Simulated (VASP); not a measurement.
**Sn4Au3 (a cell with a defect): single point with PBEsol**

The system is Sn4Au3 (a cell with a defect).

```
Sn Au
1.0
     4.29794    0.00000    0.00000
    -4.29794    7.44426    0.00000
     0.00000    0.00000    5.62798
Sn Au
4 3
Direct
  0.35544 0.35544 0.22169
  0.67220 0.17220 0.73669
  0.32780 0.82780 0.26331
  0.64456 0.64456 0.77831
  0.00000 0.00000 0.00000
  0.00000 0.00000 0.50000
  0.00000 0.50000 0.50000
```

The cell isn't the ideal one: hop of Au into the vacancy.

```yaml
Program: VASP 6.6.1
Task: single point
Functional: PBEsol
Potentials_or_basis: VASP PAW PBE potentials, release 64 (Sn_d, Au)
Cutoff: 520 eV
k_mesh: 4 × 4 × 3
Occupations: gaussian, width 0.05 eV
Spin: no spin polarisation
```

* Pressure: -5.0 GPa
* Largest force: 0.030 eV/Å
* Band gap on the k mesh: none (metal or under the smearing width)

Forces on the atoms (eV/Å):
```
Sn   0.000 -0.006  0.030
Sn   0.000 -0.005  0.012
Sn   0.000  0.005 -0.012
Sn   0.000  0.006 -0.030
Au   0.000  0.000  0.000
Au   0.000  0.000  0.000
Au   0.000  0.000  0.000
```

Stress tensor (GPa, compression positive):
```
-4.23  0.00  0.00
 0.00 -5.32  0.11
 0.00  0.11 -5.36
```

Levels at points of the mesh, in eV from the Fermi level:
| k point | band 43 | band 44 | band 45 | band 46 | band 47 | band 48 |
| --- | --- | --- | --- | --- | --- | --- |
| (0.00, 0.00, 0.00) | -1.12 | -0.86 | 0.44 | 1.64 | 2.06 | 2.94 |
| (0.50, 0.00, 0.00) | -1.44 | -1.16 | -1.13 | -1.12 | -0.73 | 0.83 |
| (0.00, 0.50, 0.00) | -0.81 | -0.35 | 0.31 | 0.82 | 1.35 | 2.59 |
| (0.50, 0.50, 0.00) | -1.23 | -0.90 | -0.71 | 1.08 | 1.52 | 1.57 |

Wall time 4.8 min on 1 thread of Intel(R) Xeon(R) Platinum 8259CL CPU @ 2.50GHz (Skylake/Cascade Lake) (shared host), peak memory 0.37 GiB.

Caveat: the k mesh is coarse (spacing up to 0.42 Å⁻¹), so the values aren't converged; the PAW data sets were made with another functional, which shifts forces and pressure a little. Spin-orbit coupling is left out, which matters for the levels of Au.
